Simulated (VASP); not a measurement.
# Cu3Sn: structure and properties in VASP

How well does AM05 reproduce what experiment finds for Cu3Sn? The cell is relaxed first, and properties follow on it. The steps: full relaxation (AM05), second relaxation, density, ELF and potential (AM05), band structure (AM05), total and projected DOS (AM05) and vibrations at Γ (AM05). The start is a cell from a database of measured crystal structures.

Program: VASP 6.6.1. Level of theory: AM05; plane waves and PAW (Cu, Sn_d). Results are calculated unless marked as measured.

Experimental background.

“Preparation of large Cu3Sn single crystal by Czochralski method” (2022, arxiv:2206.07186) reports for Cu3Sn, orthorhombic, by powder XRD, Rietveld refinement (crushed Czochralski-grown single crystal): lattice constant a (a, Pmmn setting) 4.34 Å.

**1. The structure**

Before any relaxation, the start is as follows. The structure is orthorhombic, space group Pmmn (No. 59). Conventional cell: a = 4.320 Å, b = 5.490 Å, c = 4.740 Å, α = 90.00°, β = 90.00°, γ = 90.00°. Nearest to Cu lie 8 Cu at 2.68 to 2.74 Å and 4 Sn at 2.68 to 2.75 Å. Nearest to Cu lie 8 Cu at 2.68 to 2.75 Å and 4 Sn at 2.68 to 2.74 Å. Nearest to Sn lie 12 Cu at 2.68 to 2.75 Å. Farther neighbours are not listed.

Coordinates:

```cif
data_structure
_symmetry_space_group_name_H-M 'Pmmn:1'
_symmetry_Int_Tables_number 59
_cell_length_a 4.3200
_cell_length_b 5.4900
_cell_length_c 4.7400
_cell_angle_alpha 90.000
_cell_angle_beta 90.000
_cell_angle_gamma 90.000
_cell_volume 112.42
loop_
_atom_site_label
_atom_site_type_symbol
_atom_site_symmetry_multiplicity
_atom_site_Wyckoff_symbol
_atom_site_fract_x
_atom_site_fract_y
_atom_site_fract_z
_atom_site_occupancy
Cu1 Cu 2 b 0.50000 0.00000 0.33300 1
Cu2 Cu 4 e 0.00000 0.25000 0.16700 1
Sn1 Sn 2 a 0.00000 0.00000 0.66700 1
```

**2. Full relaxation (AM05)**

The start need not lie at this functional's minimum. ISIF = 3 frees volume, shape and positions, and EDIFFG sets the threshold on forces and stress at which the search stops. AM05 is built from the electron gas and the surface model, and does well on lattice constants.

File INCAR:

```
SYSTEM = Cu3Sn
PREC = Accurate
ENCUT = 400
EDIFF = 1E-06
NELM = 100
ISMEAR = 1
SIGMA = 0.2
LREAL = .FALSE.
ALGO = Normal
GGA = AM
NBANDS = 58
LASPH = .TRUE.
LORBIT = 11
LWAVE = .FALSE.
LCHARG = .FALSE.
KPAR = 4
IBRION = 2
NSW = 60
ISIF = 3
EDIFFG = -0.01
```

File POSCAR:

```
Cu3Sn
1.0
    4.3200000000      0.0000000000      0.0000000000
    0.0000000000      5.4900000000      0.0000000000
    0.0000000000      0.0000000000      4.7400000000
Cu Sn
6 2
Direct
    0.5000000000      0.0000000000      0.3330000000
    0.0000000000      0.5000000000      0.6670000000
    0.0000000000      0.2500000000      0.1670000000
    0.0000000000      0.7500000000      0.1670000000
    0.5000000000      0.7500000000      0.8330000000
    0.5000000000      0.2500000000      0.8330000000
    0.0000000000      0.0000000000      0.6670000000
    0.5000000000      0.5000000000      0.3330000000
```

File KPOINTS:

```
Automatic mesh
0
Gamma
6 5 6
0 0 0
```

PAW data sets: Cu and Sn_d (PBE family, release 64).

Run with:

```sh
> mpirun -np 4 vasp_std
```

Output:

```text
[banner, memory and clock lines left out]
running    4 mpi-ranks, on    1 nodes
 distrk:  each k-point on    1 cores,    4 groups
 distr:  one band on    1 cores,    1 groups

 POSCAR found type information on POSCAR CuSn
 POSCAR found :  2 types and       8 ions
|                                                                             |
|               ----> ADVICE to this user running VASP <----                  |
|                                                                             |
|     You enforced a specific xc type in the INCAR file but a different       |
|     [... a line on the potential file left out ...]
|     I HOPE YOU KNOW WHAT YOU ARE DOING!                                     |
|                                                                             |

 LDA part: xc-table for (Slater+PW92), standard interpolation
 POSCAR, INCAR and KPOINTS ok, starting setup
 FFT: planning ... GRIDC
 FFT: planning ... GRID_SOFT
 FFT: planning ... GRID
 WAVECAR not read
 entering main loop
       N       E                     dE             d eps       ncg     rms          rms(c)
DAV:   1     0.901660728561E+03    0.90166E+03   -0.34065E+04  5584   0.243E+03
DAV:   2     0.115785831778E+03   -0.78587E+03   -0.76029E+03  5568   0.565E+02
DAV:   3    -0.316452904347E+02   -0.14743E+03   -0.14026E+03  5652   0.249E+02
DAV:   4    -0.388659523597E+02   -0.72207E+01   -0.71251E+01  6490   0.733E+01
DAV:   5    -0.391246168890E+02   -0.25866E+00   -0.25844E+00  8170   0.128E+01    0.212E+01
DAV:   6    -0.369214223656E+02    0.22032E+01   -0.83377E+01  7020   0.128E+02    0.135E+01
DAV:   7    -0.325114463598E+02    0.44100E+01   -0.18715E+01  6216   0.646E+01    0.249E+00
DAV:   8    -0.325655320616E+02   -0.54086E-01   -0.17130E+00  8000   0.152E+01    0.234E+00
DAV:   9    -0.325022052508E+02    0.63327E-01   -0.27808E-01  7144   0.143E+01    0.126E+00
DAV:  10    -0.324776798316E+02    0.24525E-01   -0.99245E-02  6902   0.748E+00    0.398E-01
DAV:  11    -0.324791972764E+02   -0.15174E-02   -0.31766E-02  6880   0.152E+00    0.149E-01
DAV:  12    -0.324798650724E+02   -0.66780E-03   -0.44283E-03  5896   0.883E-01    0.232E-01
DAV:  13    -0.324788050804E+02    0.10600E-02   -0.42087E-03  6236   0.984E-01    0.173E-02
DAV:  14    -0.324788386759E+02   -0.33595E-04   -0.33395E-04  7530   0.126E-01    0.230E-02
DAV:  15    -0.324788332034E+02    0.54725E-05   -0.16276E-05  6994   0.507E-02    0.154E-02
DAV:  16    -0.324788313054E+02    0.18980E-05   -0.16955E-06  3422   0.195E-02    0.962E-03
DAV:  17    -0.324788294101E+02    0.18953E-05   -0.60364E-06  5232   0.323E-02    0.221E-03
DAV:  18    -0.324788294336E+02   -0.23574E-07   -0.11501E-06  3732   0.101E-02
   1 F= -.32478829E+02 E0= -.32478957E+02  d E =-.324788E+02
 curvature:   0.00 expect dE= 0.000E+00 dE for cont linesearch  0.000E+00
 trial: gam= 0.00000 g(F)=  0.475E-01 g(S)=  0.720E-01 ort = 0.000E+00 (trialstep = 0.100E+01)
 search vector abs. value=  0.119E+00
 bond charge predicted
       N       E                     dE             d eps       ncg     rms          rms(c)
DAV:   1    -0.346491042997E+02   -0.21703E+01   -0.43999E+01  6360   0.762E+01    0.124E+01
DAV:   2    -0.335528104661E+02    0.10963E+01   -0.20970E+01  6174   0.666E+01    0.568E+00
DAV:   3    -0.325964548334E+02    0.95636E+00   -0.41576E+00  6452   0.324E+01    0.188E+00
DAV:   4    -0.325623419464E+02    0.34113E-01   -0.39309E-01  8224   0.126E+01    0.134E+00
DAV:   5    -0.325412587595E+02    0.21083E-01   -0.68160E-02  7004   0.941E+00    0.703E-01
DAV:   6    -0.325361864500E+02    0.50723E-02   -0.41263E-02  7350   0.275E+00    0.267E-01
DAV:   7    -0.325350988769E+02    0.10876E-02   -0.78089E-03  7626   0.183E+00    0.752E-02
DAV:   8    -0.325351889324E+02   -0.90056E-04   -0.13877E-03  6478   0.679E-01    0.513E-02
DAV:   9    -0.325351920640E+02   -0.31316E-05   -0.18368E-04  6344   0.350E-01    0.314E-02
DAV:  10    -0.325351791387E+02    0.12925E-04   -0.10266E-04  6886   0.117E-01    0.674E-03
DAV:  11    -0.325351796705E+02   -0.53184E-06   -0.14330E-05  7470   0.431E-02    0.377E-03
DAV:  12    -0.325351793927E+02    0.27787E-06   -0.93566E-07  3122   0.125E-02
   2 F= -.32535179E+02 E0= -.32535114E+02  d E =-.563500E-01
[... from here on, the cycles between the ionic steps are left out ...]
   3 F= -.32535596E+02 E0= -.32535541E+02  d E =-.567668E-01
   4 F= -.32561866E+02 E0= -.32561777E+02  d E =-.262695E-01
   5 F= -.32567207E+02 E0= -.32567068E+02  d E =-.316108E-01
   6 F= -.32577813E+02 E0= -.32577651E+02  d E =-.106058E-01
   7 F= -.32583083E+02 E0= -.32583060E+02  d E =-.158755E-01
   8 F= -.32584221E+02 E0= -.32584148E+02  d E =-.170145E-01
   9 F= -.32590027E+02 E0= -.32590139E+02  d E =-.580540E-02
  10 F= -.32592131E+02 E0= -.32592407E+02  d E =-.790917E-02
  11 F= -.32592243E+02 E0= -.32592570E+02  d E =-.802196E-02
  12 F= -.32592239E+02 E0= -.32592553E+02  d E =-.801787E-02
  13 F= -.32593470E+02 E0= -.32593958E+02  d E =-.123089E-02
  14 F= -.32594685E+02 E0= -.32595568E+02  d E =-.244602E-02
  15 F= -.32594843E+02 E0= -.32595808E+02  d E =-.157729E-03
  16 F= -.32594850E+02 E0= -.32595790E+02  d E =-.164505E-03
  17 F= -.32594854E+02 E0= -.32595803E+02  d E =-.168329E-03
  18 F= -.32595018E+02 E0= -.32595986E+02  d E =-.164327E-03
  19 F= -.32595164E+02 E0= -.32596162E+02  d E =-.310438E-03
  20 F= -.32595136E+02 E0= -.32596151E+02  d E =0.279045E-04
 trial-energy change:    0.000028  1 .order    0.000041   -0.000162    0.000244
 step:   0.5304(harm=  0.4729)  dis= 0.00046  next Energy=   -32.595202 (dE=-0.374E-04)
 bond charge predicted
       N       E                     dE             d eps       ncg     rms          rms(c)
DAV:   1    -0.325962769222E+02   -0.11402E-02   -0.29674E-02  7836   0.188E+00    0.272E-01
DAV:   2    -0.325956186812E+02    0.65824E-03   -0.96385E-03  6152   0.144E+00    0.118E-01
DAV:   3    -0.325952239721E+02    0.39471E-03   -0.20227E-03  6486   0.701E-01    0.485E-02
DAV:   4    -0.325951864612E+02    0.37511E-04   -0.10510E-04  8396   0.901E-02    0.193E-02
DAV:   5    -0.325951810016E+02    0.54596E-05   -0.13465E-05  7796   0.764E-02    0.708E-03
DAV:   6    -0.325951806828E+02    0.31875E-06   -0.44285E-06  4554   0.676E-02
  21 F= -.32595181E+02 E0= -.32596186E+02  d E =-.165263E-04
 curvature:  -0.33 expect dE=-0.134E-04 dE for cont linesearch -0.618E-05
 trial: gam=-0.15431 g(F)=  0.197E-04 g(S)=  0.211E-04 ort = 0.600E-04 (trialstep = 0.105E+01)
 search vector abs. value=  0.269E-04
 reached required accuracy - stopping structural energy minimisation
```

The job ended after 15 min (4 MPI ranks of Intel Xeon Platinum 8375C at 2.90GHz (Ice Lake), shared host; peak memory 1.2 GiB).

The logs omit lines about the potential files and the build; timing stands in the text.

OUTCAR, selected parts (step 2):

```text
ion  position               nearest neighbor table
   1  0.500  0.000  0.333-   3 2.68   4 2.68   3 2.68   4 2.68   7 2.68   7 2.68   6 2.74   6 2.74
                             5 2.74   5 2.74   8 2.75   8 2.75
   2  0.000  0.500  0.667-   5 2.68   6 2.68   5 2.68   6 2.68   8 2.68   8 2.68   4 2.74   4 2.74
                             3 2.74   3 2.74   7 2.75   7 2.75
   3  0.000  0.250  0.167-   1 2.68   8 2.68   1 2.68   8 2.68   6 2.68   6 2.68   7 2.74   7 2.74
                             2 2.74   2 2.74   4 2.75   4 2.75
   4  0.000  0.750  0.167-   1 2.68   8 2.68   1 2.68   8 2.68   5 2.68   5 2.68   7 2.74   7 2.74
                             2 2.74   2 2.74   3 2.75   3 2.75
   5  0.500  0.750  0.833-   2 2.68   7 2.68   2 2.68   7 2.68   4 2.68   4 2.68   8 2.74   1 2.74
                             8 2.74   1 2.74   6 2.75   6 2.75
   6  0.500  0.250  0.833-   2 2.68   7 2.68   2 2.68   7 2.68   3 2.68   3 2.68   8 2.74   1 2.74
                             8 2.74   1 2.74   5 2.75   5 2.75
   7  0.000  0.000  0.667-   5 2.68   6 2.68   5 2.68   6 2.68   1 2.68   1 2.68   4 2.74   3 2.74
                             4 2.74   3 2.74   2 2.75   2 2.75
   8  0.500  0.500  0.333-   3 2.68   4 2.68   3 2.68   4 2.68   2 2.68   2 2.68   6 2.74   5 2.74
                             6 2.74   5 2.74   1 2.75   1 2.75

  LATTYP: Found a simple orthorhombic cell.
 ALAT       =     4.3200000000
 B/A-ratio  =     1.0972222222
 C/A-ratio  =     1.2708333333

 Subroutine GETGRP returns: Found  8 space group operations
 (whereof  4 operations were pure point group operations)

The static configuration has the point symmetry C_2v.
 The point group associated with its full space group is D_2h.

 Found     48 irreducible k-points:

   k-points           NKPTS =     48   k-points in BZ     NKDIM =     48   number of bands    NBANDS=     58

   dimension x,y,z NGX =    28 NGY =   36 NGZ =   32
   dimension x,y,z NGXF=    56 NGYF=   72 NGZF=   64

   ENCUT  =  400.0 eV  29.40 Ry    5.42 a.u.   7.04  8.95  7.73*2*pi/ulx,y,z

   NELECT =      94.0000    total number of electrons

 k-points in reciprocal lattice and weights: Automatic mesh
   0.00000000  0.00000000  0.00000000       0.006
   0.16666667  0.00000000  0.00000000       0.011
   0.33333333  0.00000000  0.00000000       0.011
   0.50000000  0.00000000  0.00000000       0.006
   0.00000000  0.20000000  0.00000000       0.011
   0.16666667  0.20000000  0.00000000       0.022
   0.33333333  0.20000000  0.00000000       0.022
   0.50000000  0.20000000  0.00000000       0.011
   0.00000000  0.40000000  0.00000000       0.011
[...]
0.33333333  0.40000000  0.50000000       0.022
   0.50000000  0.40000000  0.50000000       0.011

 average (electrostatic) potential at core
       1 -61.7836       2 -61.7836       3 -61.8297       4 -61.8297       5 -61.8297
       6 -61.8297       7 -97.2723       8 -97.2723

 E-fermi :   9.4944

 k-point     1 :       0.0000    0.0000    0.0000
  band No.  band energies     occupation
    ...
     42       7.1157      2.00000
     43       7.2016      2.00000
     44       7.4477      2.00000
     45       7.7289      2.00000
     46       8.3821      2.00000
     47      10.3410     -0.00000
     48      11.1381     -0.00000
     49      11.6533     -0.00000
     50      11.9316     -0.00000
     51      12.5258     -0.00000
    ...

 k-point     2 :       0.1667    0.0000    0.0000
  band No.  band energies     occupation
    ...
     42       7.1222      2.00000
     43       7.1703      2.00000
     44       7.3401      2.00000
     45       7.7914      2.00000
     46       8.3436      2.00000
     47      10.4534     -0.00000
     48      10.6604     -0.00000
     49      11.4303     -0.00000
     50      11.7908     -0.00000
     51      12.5760     -0.00000
    ...

 k-point     3 :       0.3333    0.0000    0.0000
  band No.  band energies     occupation
    ...
     44       7.2455      2.00000
     45       7.9150      2.00000
     46       8.1552      2.00000
     47       9.0818      2.01298
     48       9.0849      2.01366
     49      11.1708     -0.00000
     50      11.3603     -0.00000
     51      13.0974     -0.00000
     52      13.2093     -0.00000
     53      13.3328     -0.00000
    ...

  Total        0.0279038     -0.0446938     -0.0269410      0.0000000      0.0000000      0.0000000
  in kB        0.4071883     -0.6521981     -0.3931396      0.0000000      0.0000000      0.0000000
  external PRESSURE =      -0.2127165 kB  Pullay stress =       0.0000000 kB

  energy-cutoff  :      400.00
  volume of cell :      109.79
      direct lattice vectors                 reciprocal lattice vectors
     4.265943641  0.000000000  0.000000000     0.234414724  0.000000000  0.000000000
     0.000000000  5.443488212  0.000000000     0.000000000  0.183705734  0.000000000
     0.000000000  0.000000000  4.728087771     0.000000000  0.000000000  0.211501996

 POSITION                                       TOTAL-FORCE (eV/Angst)
 -----------------------------------------------------------------------------------
      2.13297      0.00000      1.43703        -0.000000      0.000000     -0.009340
      0.00000      2.72174      3.29106        -0.000000      0.000000      0.009340
      0.00000      1.35269      0.74477        -0.000000     -0.002917     -0.007029
      0.00000      4.09080      0.74477        -0.000000      0.002917     -0.007029
      2.13297      4.07443      3.98332         0.000000     -0.002917      0.007029
      2.13297      1.36906      3.98332         0.000000      0.002917      0.007029
      0.00000      0.00000      3.12046        -0.000000      0.000000     -0.001163
      2.13297      2.72174      1.60763        -0.000000      0.000000      0.001163
 -----------------------------------------------------------------------------------
    total drift:                                0.000000      0.000000     -0.000000

  FREE ENERGIE OF THE ION-ELECTRON SYSTEM (eV)
  ---------------------------------------------------
  free  energy   TOTEN  =       -32.5951806828 eV

  energy  without entropy=      -32.5981964495  energy(sigma->0) =      -32.59618594

 reached required accuracy - stopping structural energy minimisation

 total charge
# of ion       s       p       d       tot
------------------------------------------
    1        0.418   0.387   9.192   9.997
    2        0.418   0.387   9.192   9.997
    3        0.418   0.395   9.190  10.004
    4        0.418   0.395   9.190  10.004
    5        0.418   0.395   9.190  10.004
    6        0.418   0.395   9.190  10.004
    7        1.096   1.281  10.064  12.441
    8        1.096   1.281  10.064  12.441
--------------------------------------------------
tot          4.700   4.917  75.275  84.892

[... 3 further parts left out ...]
```

CONTCAR:

```
Cu3Sn
   1.00000000000000
     4.2659436406813613    0.0000000000000000    0.0000000000000000
     0.0000000000000000    5.4434882119567307    0.0000000000000000
     0.0000000000000000    0.0000000000000000    4.7280877705159723
  Cu              Sn
     6     2
Direct
     0.5000000000000000    0.0000000000000000    0.3039339253050088
     0.0000000000000000    0.5000000000000000    0.6960660746949909
     0.0000000000000000    0.2484963417327068    0.1575205400301647
     0.0000000000000000    0.7515036582672933    0.1575205400301647
     0.5000000000000000    0.7484963417327067    0.8424794599698352
     0.5000000000000000    0.2515036582672932    0.8424794599698352
     0.0000000000000000    0.0000000000000000    0.6599827050052728
     0.5000000000000000    0.5000000000000000    0.3400172949947274
```

The k-mesh is coarse for a metal. The PAW data sets were made with PBE, which is usual practice but a small mismatch for other functionals. The run keeps the 8 symmetry operations of its start, so it cannot find a distortion of lower symmetry.

Relaxation path:

```tsv
step	energy less that of the first step (eV)	largest force (eV/Å)	pressure (GPa)	volume (Å³)
1	0.0000	0.4892	-2.81	112.42
2	-0.0564	0.3930	1.60	108.45
3	-0.0568	0.4006	1.32	108.70
4	-0.0830	0.2462	0.62	109.23
5	-0.0884	0.2708	0.23	109.58
6	-0.0990	0.1734	-0.32	110.06
7	-0.1043	0.0971	-1.64	111.15
8	-0.1054	0.1043	-1.27	110.83
9	-0.1112	0.0857	-0.56	110.29
10	-0.1133	0.0663	-0.03	109.83
11	-0.1134	0.0636	0.22	109.68
12	-0.1134	0.0609	0.05	109.72
13	-0.1146	0.0447	0.10	109.70
14	-0.1159	0.0247	0.24	109.67
15	-0.1160	0.0237	-0.17	109.94
16	-0.1160	0.0248	-0.01	109.86
17	-0.1160	0.0234	-0.07	109.89
18	-0.1162	0.0168	0.00	109.88
19	-0.1163	0.0118	-0.10	109.87
20	-0.1163	0.0067	0.27	109.70
21	-0.1164	0.0093	-0.02	109.79
```

```tsv
conventional cell, symmetrised	before	after	change
a (Å)	4.320	4.266	-1.3 %
b (Å)	5.490	5.443	-0.8 %
c (Å)	4.740	4.728	-0.3 %
volume (Å³/atom)	14.05	13.72	-2.3 %
```

The atoms that moved most (Å, as changes of fractional coordinates times the final cell):

```tsv
atom	dx	dy	dz	length
Cu1	0.000	0.000	-0.137	0.137
Cu2	0.000	0.000	0.137	0.137
Cu5	0.000	-0.008	0.045	0.046
Cu6	0.000	0.008	0.045	0.046
Cu4	0.000	0.008	-0.045	0.046
Cu3	0.000	-0.008	-0.045	0.046
Sn7	0.000	0.000	-0.033	0.033
Sn8	0.000	0.000	0.033	0.033
```

The relaxed structure:

```
Cu Sn
1.0
     4.26594    0.00000    0.00000
     0.00000    5.44349    0.00000
     0.00000    0.00000    4.72809
Cu Sn
6 2
Direct
  0.50000 0.00000 0.30393
  0.00000 0.50000 0.69607
  0.00000 0.24850 0.15752
  0.00000 0.75150 0.15752
  0.50000 0.74850 0.84248
  0.50000 0.25150 0.84248
  0.00000 0.00000 0.65998
  0.50000 0.50000 0.34002
```

Numbers from this step:

| Quantity | Value |
| --- | --- |
| electrons | 94 |
| bands | 58 |
| irreducible k-points | 48 |
| symmetry operations | 8 |
| free energy (TOTEN) | -32.60 eV |
| energy at zero smearing | -32.60 eV |
| Fermi energy | 9.494 eV |
| pressure | -0.02127 GPa |
| metallic | yes |
| SCF cycles over all ionic steps | 175 |

It ends with a largest force of 0.009 eV/Å and a pressure of -0.02 GPa. The volume lies -2.3 % from that of the database's start, which holds the thermal and zero-point expansion of its experiment.

(Continued in part 2 of 5.)

[Lines on the potential files, build, host, timing and source positions are cut from VASP's logs without a mark.]

[Logs are printed without paths, hosts, clocks, repeated set-up lines and the standing remarks that a program may print on its own settings, such as how far it seeks lower states.]

[Hosts, paths, dates, database ids (printed as entryN), source tags and the programs' standing remarks are cut or masked in the printed files.]

[A measured line is paired with the nearest computed mode of its activity, which favours agreement.]

[In band tables of VASP the shares of atoms and orbitals are scaled to a sum of 1 inside the atoms' spheres.]
